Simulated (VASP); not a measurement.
# TaTiAlO6 (P4_2nm) in VASP: electric field gradients with r2SCAN

Aim: the electric field gradients of TaTiAlO6 with r2SCAN.

Program: VASP 6.6.1. These are calculated values, not measurements. Logs are shortened: lines on timing, memory, paths and dates and some standing lists are left out, and cuts for length are marked.

### Step 1. The structure

The structure is tetragonal, space group P4_2nm (No. 102). The conventional cell has a = 4.627 Å, b = 4.627 Å, c = 8.934 Å, α = 90.00°, β = 90.00°, γ = 90.00°. Ti (site symmetry 2mm) has 6 O at 1.96 to 2.00 Å as nearest neighbours. Ta (site symmetry 2mm) is surrounded by 6 O at 1.99 to 2.02 Å. Al (site symmetry 2mm) has 6 O at 1.92 to 1.96 Å as nearest neighbours. Around O (site symmetry m) lie 1 Al at 1.96 Å and 1 Ta at 1.99 Å and 1 Ti at 1.99 Å. Around O (site symmetry m) lie 1 Al at 1.93 Å and 1 Ta at 1.99 Å and 1 Ti at 2.00 Å. Around O (site symmetry m) lie 1 Al at 1.92 Å and 1 Ti at 1.96 Å and 1 Ta at 2.02 Å.

The cell comes from a database or a generator and needn't be the stable form of this composition.

### Step 2. Electric field gradients, r2SCAN

Input file POSCAR:

```
TaTiAlO6
1.0
    4.6267830000      0.0000000000      0.0000000000
    0.0000000000      4.6267830000      0.0000000000
    0.0000000000      0.0000000000      8.9343020000
Ti Ta Al O
2 2 2 12
Direct
    0.5000000000      0.5000000000      0.4981400000
    0.0000000000      0.0000000000      0.9981400000
    0.5000000000      0.5000000000      0.8333060000
    0.0000000000      0.0000000000      0.3333060000
    0.5000000000      0.5000000000      0.1673320000
    0.0000000000      0.0000000000      0.6673320000
    0.2006370000      0.7993630000      0.1660900000
    0.1951160000      0.8048840000      0.5047140000
    0.1914860000      0.8085140000      0.8298070000
    0.7993630000      0.2006370000      0.1660900000
    0.8048840000      0.1951160000      0.5047140000
    0.8085140000      0.1914860000      0.8298070000
    0.3085140000      0.3085140000      0.3298070000
    0.2993630000      0.2993630000      0.6660900000
    0.3048840000      0.3048840000      0.0047140000
    0.6914860000      0.6914860000      0.3298070000
    0.7006370000      0.7006370000      0.6660900000
    0.6951160000      0.6951160000      0.0047140000
```

Input file INCAR.step1:

```
SYSTEM = TaTiAlO6
PREC = Accurate
ENCUT = 520
ISMEAR = -1
SIGMA = 0.02
LREAL = Auto
LASPH = .True.
NELM = 60
NBANDS = 77
GGA = PE
ALGO = Normal
EDIFF = 1E-4
LWAVE = .True.
LCHARG = .False.
```

Input file INCAR.step2:

```
SYSTEM = TaTiAlO6
PREC = Accurate
ENCUT = 520
EDIFF = 1E-8
ISMEAR = -1
SIGMA = 0.02
LREAL = Auto
LASPH = .True.
NELM = 60
ALGO = Normal
ISIF = 2
LWAVE = .False.
LCHARG = .False.
METAGGA = R2SCAN
LMIXTAU = .True.
LEFG = .True.
NBANDS = 77
ISTART = 1
```

Input file KPOINTS:

```
Automatic mesh
0
Gamma
  5 5 3
  0 0 0
```

Potentials or basis: VASP PAW PBE potentials, release 64 (Ti_sv, Ta_pv, Al, O).

Launch:

```bash
$ cat potpaw_PBE.64/Ti_sv/POTCAR potpaw_PBE.64/Ta_pv/POTCAR potpaw_PBE.64/Al/POTCAR potpaw_PBE.64/O/POTCAR > POTCAR
$ cp INCAR.step1 INCAR
$ mpirun -np 1 vasp_std > vasp.out
$ cp INCAR.step2 INCAR
$ mpirun -np 1 vasp_std > vasp.out
```

OUTCAR:

```text
SYSTEM = TaTiAlO6
   PREC = Accurate
   ENCUT = 520
   EDIFF = 1E-8
   ISMEAR = -1
   LREAL = Auto
   LASPH = .True.
   NELM = 60
   ISIF = 2
   METAGGA = R2SCAN
   ISTART = 1

 ion  position               nearest neighbor table
   1  0.500  0.500  0.498-  13 1.96  16 1.96  14 1.99  17 1.99   8 2.00  11 2.00   5 2.96   3 2.99

   2  0.000  0.000  0.998-   9 1.96  12 1.96  10 1.99   7 1.99  15 2.00  18 2.00   6 2.96   4 2.99

   3  0.500  0.500  0.833-  14 1.99  17 1.99  15 1.99  18 1.99   9 2.02  12 2.02   5 2.98   1 2.99
[... 7 lines left out ...]
   7  0.201  0.799  0.166-   5 1.96   4 1.99   2 1.99
   8  0.195  0.805  0.505-   6 1.93   4 1.99   1 2.00
   9  0.191  0.809  0.830-   6 1.92   2 1.96   3 2.02
  10  0.799  0.201  0.166-   5 1.96   4 1.99   2 1.99
  11  0.805  0.195  0.505-   6 1.93   4 1.99   1 2.00
  12  0.809  0.191  0.830-   6 1.92   2 1.96   3 2.02
  13  0.309  0.309  0.330-   5 1.92   1 1.96   4 2.02
  14  0.299  0.299  0.666-   6 1.96   3 1.99   1 1.99
  15  0.305  0.305  0.005-   5 1.93   3 1.99   2 2.00
  16  0.691  0.691  0.330-   5 1.92   1 1.96   4 2.02
  17  0.701  0.701  0.666-   6 1.96   3 1.99   1 1.99
  18  0.695  0.695  0.005-   5 1.93   3 1.99   2 2.00

  LATTYP: Found a simple tetragonal cell.
 ALAT       =     4.6267830000
 C/A-ratio  =     1.9309965477

  Lattice vectors:

 A1 = (   4.6267830000,   0.0000000000,   0.0000000000)
 A2 = (   0.0000000000,   4.6267830000,   0.0000000000)
 A3 = (   0.0000000000,   0.0000000000,   8.9343020000)

Analysis of symmetry for initial positions (statically):
=====================================================================
 Subroutine PRICEL returns:
 Original cell was already a primitive cell.

 Routine SETGRP: Setting up the symmetry group for a
 simple tetragonal supercell.

 Subroutine GETGRP returns: Found  8 space group operations
 (whereof  4 operations were pure point group operations)
 out of a pool of 16 trial point group operations.

The static configuration has the point symmetry C_2v.
 The point group associated with its full space group is C_4v.

Analysis of symmetry for dynamics (positions and initial velocities):
=====================================================================
 Subroutine PRICEL returns:
 Original cell was already a primitive cell.

 Routine SETGRP: Setting up the symmetry group for a
 simple tetragonal supercell.

 Subroutine GETGRP returns: Found  8 space group operations
 (whereof  4 operations were pure point group operations)
 out of a pool of 16 trial point group operations.

The dynamic configuration has the point symmetry C_2v.
 The point group associated with its full space group is C_4v.

 Subroutine INISYM returns: Found  8 space group operations
 (whereof  4 operations are pure point group operations),
 and found     1 'primitive' translations

----------------------------------------------------------------------------------------

                                     Primitive cell

  volume of cell :     191.2577

  direct lattice vectors                    reciprocal lattice vectors
     4.626783000  0.000000000  0.000000000     0.216132894  0.000000000  0.000000000
     0.000000000  4.626783000  0.000000000     0.000000000  0.216132894  0.000000000
     0.000000000  0.000000000  8.934302000     0.000000000  0.000000000  0.111928162

  length of vectors
     4.626783000  4.626783000  8.934302000     0.216132894  0.216132894  0.111928162

  position of ions in fractional coordinates (direct lattice)
     0.500000000  0.500000000  0.498140000
     0.000000000  0.000000000  0.998140000
     0.500000000  0.500000000  0.833306000
     0.000000000  0.000000000  0.333306000
     0.500000000  0.500000000  0.167332000
     0.000000000  0.000000000  0.667332000
[... 10 lines left out ...]
     0.700637000  0.700637000  0.666090000
     0.695116000  0.695116000  0.004714000

  ion indices of the primitive-cell ions
   primitive index   ion index
                 1           1
                 2           2
                 3           3
[... 80 lines left out ...]
   ISIF   =      2    stress and relaxation
   ISYM   =      2    0-nonsym 1-usesym 2-fastsym
   POTIM  = 0.5000    time-step for ionic-motion
   TEBEG  =    0.0;   TEEND  =   0.0 temperature during run
   PSTRESS=    0.0 pullay stress
   NELECT =     124.0000    total number of electrons
   NUPDOWN=      -1.0000    fix difference up-down
   EMIN   =  10.00;   EMAX   =-10.00  energy-range for DOS
   EFERMI =   0.00;   METHOD = LEGACY
   ISMEAR =    -1;   SIGMA  =   0.02  broadening in eV -4-tet -1-fermi 0-gaus
   EFERMI_NEDOS =   21; number of points for ismear=-14 and -15
   IALGO  =     38    algorithm
   IMIX   =      4    mixing-type and parameters
     AMIX     =   0.40;   BMIX     =  1.00
     AMIX_MAG =   1.60;   BMIX_MAG =  1.00
  volume/ion in A,a.u.               =      10.63        71.70
  Fermi-wavevector in a.u.,A,eV,Ry     =   1.416911  2.677573 27.315539  2.007635
  Thomas-Fermi vector in A             =   2.538196
   LORBIT       =      0    0 simple, 1 ext, 2 COOP (PROOUT), +10 PAW based schemes
   METAGGA = R2SCAN    functional components
   LHFCALC =     F    Hartree Fock is set to
   AEXX    =    0.0000 exact exchange contribution
   IVDW    =     0    specifies the selected vdW correction
   LEPSILON=     F    determine dielectric tensor
   LRPA    =     F    only Hartree local field effects (RPA)
 non-spin polarized calculation
  energy-cutoff  :      520.00
  volume of cell :      191.26
 maximum number of plane-waves:      5182
 NGX is ok and might be reduce to    36
   NGX = 17   NGY = 17   NGZ = 33

 number of electron     124.0000014 magnetization

 Free energy of the ion-electron system (eV)
  ---------------------------------------------------
  ext. energy  EPLUGINS =         0.00000000
  ---------------------------------------------------
  free energy    TOTEN  =      -266.45157962 eV

  energy without entropy =     -266.45157962  energy(sigma->0) =     -266.45157962

 E-fermi :   4.1636     XC(G=0): -11.9382

 val. band max:        3.7383951243   @ k =   0.0000   0.0000   0.0000
 cond. band min:       6.1441564201   @ k =   0.0000   0.0000   0.0000
 fundamental gap:      2.4057612958
 Fermi energy:         4.1635995803

 k-point     1 :       0.0000    0.0000    0.0000
  band No.  band energies     occupation
      1     -55.5947      2.00000
      2     -55.5947      2.00000
      3     -32.1139      2.00000
      4     -32.1129      2.00000
      5     -32.0226      2.00000
      6     -32.0226      2.00000
[... 913 lines left out ...]
     73       8.5109      0.00000
     74       8.5351      0.00000
 [bands above 74 left out]

------------------------ aborting loop because EDIFF is reached ----------------------------------------

  FORCE on cell =-STRESS in cart. coord.  units (eV):
  Direction    XX          YY          ZZ          XY          YZ          ZX
  --------------------------------------------------------------------------------------
  -------------------------------------------------------------------------------------
  Total       -7.6043523     -7.6043523     -7.8022946      0.0000000      0.0000000      0.0000000
  in kB      -63.7021250    -63.7021250    -65.3602997      0.0000000      0.0000000      0.0000000
  external PRESSURE =     -64.2548499 kB  Pullay stress =       0.0000000 kB

 VOLUME and BASIS-vectors are now :
 -----------------------------------------------------------------------------
  energy-cutoff  :      520.00
  volume of cell :      191.26
      direct lattice vectors                 reciprocal lattice vectors
     4.626783000  0.000000000  0.000000000     0.216132894  0.000000000  0.000000000
     0.000000000  4.626783000  0.000000000     0.000000000  0.216132894  0.000000000
     0.000000000  0.000000000  8.934302000     0.000000000  0.000000000  0.111928162

 POSITION                                       TOTAL-FORCE (eV/Angst)
 -----------------------------------------------------------------------------------
      2.31339      2.31339      4.45053         0.000000     -0.000000     -0.033593
      0.00000      0.00000      8.91768         0.000000     -0.000000     -0.033593
      2.31339      2.31339      7.44501         0.000000     -0.000000     -0.002285
      0.00000      0.00000      2.97786         0.000000     -0.000000     -0.002285
      2.31339      2.31339      1.49499         0.000000     -0.000000     -0.003299
      0.00000      0.00000      5.96215         0.000000     -0.000000     -0.003299
[... 10 lines left out ...]
      3.24170      3.24170      5.95105        -0.107456     -0.107456      0.075821
      3.21615      3.21615      0.04212        -0.081204     -0.081204     -0.046385
 -----------------------------------------------------------------------------------
    total drift:                                0.000000     -0.000000     -0.030070

  FREE ENERGIE OF THE ION-ELECTRON SYSTEM (eV)
  ---------------------------------------------------
  free  energy   TOTEN  =      -266.4515796156 eV

  energy  without entropy=     -266.4515796156  energy(sigma->0) =     -266.45157962

 Electric field gradients (V/A^2)
---------------------------------------------------------------------
 ion       V_xx      V_yy      V_zz      V_xy      V_xz      V_yz
---------------------------------------------------------------------
   1       9.547     9.547   -19.094     5.011    -0.000     0.000
   2       9.547     9.547   -19.094    -5.011    -0.000     0.000
   3      75.685    75.685  -151.370    21.201    -0.000    -0.000
   4      75.685    75.685  -151.370   -21.201    -0.000    -0.000
   5       3.850     3.850    -7.699    -4.789     0.000    -0.000
   6       3.850     3.850    -7.699     4.789    -0.000    -0.000
[... 10 lines left out ...]
  17      -1.158    -1.158     2.315    34.531     5.398     5.398
  18      -3.036    -3.036     6.071    27.492    -6.891    -6.891
---------------------------------------------------------------------

 Electric field gradients after diagonalization (V/A^2)
 (convention: |V_zz| > |V_xx| > |V_yy|)
----------------------------------------------------------------------
 ion       V_xx      V_yy      V_zz     asymmetry (V_yy - V_xx)/ V_zz
----------------------------------------------------------------------
   1      14.558     4.536   -19.094       0.525
   2      14.558     4.536   -19.094       0.525
   3      96.886    54.483  -151.370       0.280
   4      96.886    54.483  -151.370       0.280
   5      -7.699    -0.940     8.639       0.782
   6      -7.699    -0.940     8.639       0.782
[... 10 lines left out ...]
  17      35.149     0.540   -35.689       0.970
  18      28.660     1.867   -30.527       0.878
----------------------------------------------------------------------

           NMR quadrupolar parameters

 Cq : quadrupolar parameter    Cq=e*Q*V_zz/h
 eta: asymmetry parameters     (V_yy - V_xx)/ V_zz
 Q  : nuclear electric quadrupole moment in mb (millibarn)
----------------------------------------------------------------------
 ion       Cq(MHz)       eta       Q (mb)
----------------------------------------------------------------------
   1      -0.046       0.525       1.000
   2      -0.046       0.525       1.000
   3      -0.366       0.280       1.000
   4      -0.366       0.280       1.000
   5       0.021       0.782       1.000
   6       0.021       0.782       1.000
[... 10 lines left out ...]
  17      -0.086       0.970       1.000
  18      -0.074       0.878       1.000
----------------------------------------------------------------------
```

Run time: 8.3 min. Hardware: 1 thread of Intel Xeon Platinum 8559C (Emerald Rapids), shared host; peak memory 0.37 GiB.

Results:

```yaml
Free_energy: -266.4516 eV
Pressure: -6.4 GPa
Largest_force: 0.170 eV/Å
Band_gap_on_the_k_mesh: 2.41 eV, direct
```

Forces in eV/Å, atoms in the order of the input:
```
Ti   0.000  0.000 -0.034
Ti   0.000  0.000 -0.034
Ta   0.000  0.000 -0.002
Ta   0.000  0.000 -0.002
Al   0.000  0.000 -0.003
Al   0.000  0.000 -0.003
O   -0.107  0.107  0.076
O   -0.081  0.081 -0.046
O    0.029 -0.029 -0.010
O    0.107 -0.107  0.076
O    0.081 -0.081 -0.046
O   -0.029  0.029 -0.010
O   -0.029 -0.029 -0.010
O    0.107  0.107  0.076
O    0.081  0.081 -0.046
O    0.029  0.029 -0.010
O   -0.107 -0.107  0.076
O   -0.081 -0.081 -0.046
```

Electric field gradients, principal values (V/Å²):
| atom | Vxx | Vyy | Vzz |
| --- | --- | --- | --- |
| 1 Ti | 4.536 | 14.558 | -19.094 |
| 2 Ti | 4.536 | 14.558 | -19.094 |
| 3 Ta | 54.483 | 96.886 | -151.370 |
| 4 Ta | 54.483 | 96.886 | -151.370 |
| 5 Al | -0.940 | -7.699 | 8.639 |
| 6 Al | -0.940 | -7.699 | 8.639 |
| 7 O | 0.540 | 35.149 | -35.689 |
| 8 O | 1.867 | 28.660 | -30.527 |
| 9 O | 9.573 | 21.094 | -30.666 |
| 10 O | 0.540 | 35.149 | -35.689 |
| 11 O | 1.867 | 28.660 | -30.527 |
| 12 O | 9.573 | 21.094 | -30.666 |
| 13 O | 9.573 | 21.094 | -30.666 |
| 14 O | 0.540 | 35.149 | -35.689 |
| 15 O | 1.867 | 28.660 | -30.527 |
| 16 O | 9.573 | 21.094 | -30.666 |
| 17 O | 0.540 | 35.149 | -35.689 |
| 18 O | 1.867 | 28.660 | -30.527 |

Caveat: the PAW data sets were made with another functional, which shifts forces and pressure a little; spin-orbit coupling is left out, which moves the levels of the heavy elements; an odd mesh through Γ misses points on the zone boundary, where band edges often lie.
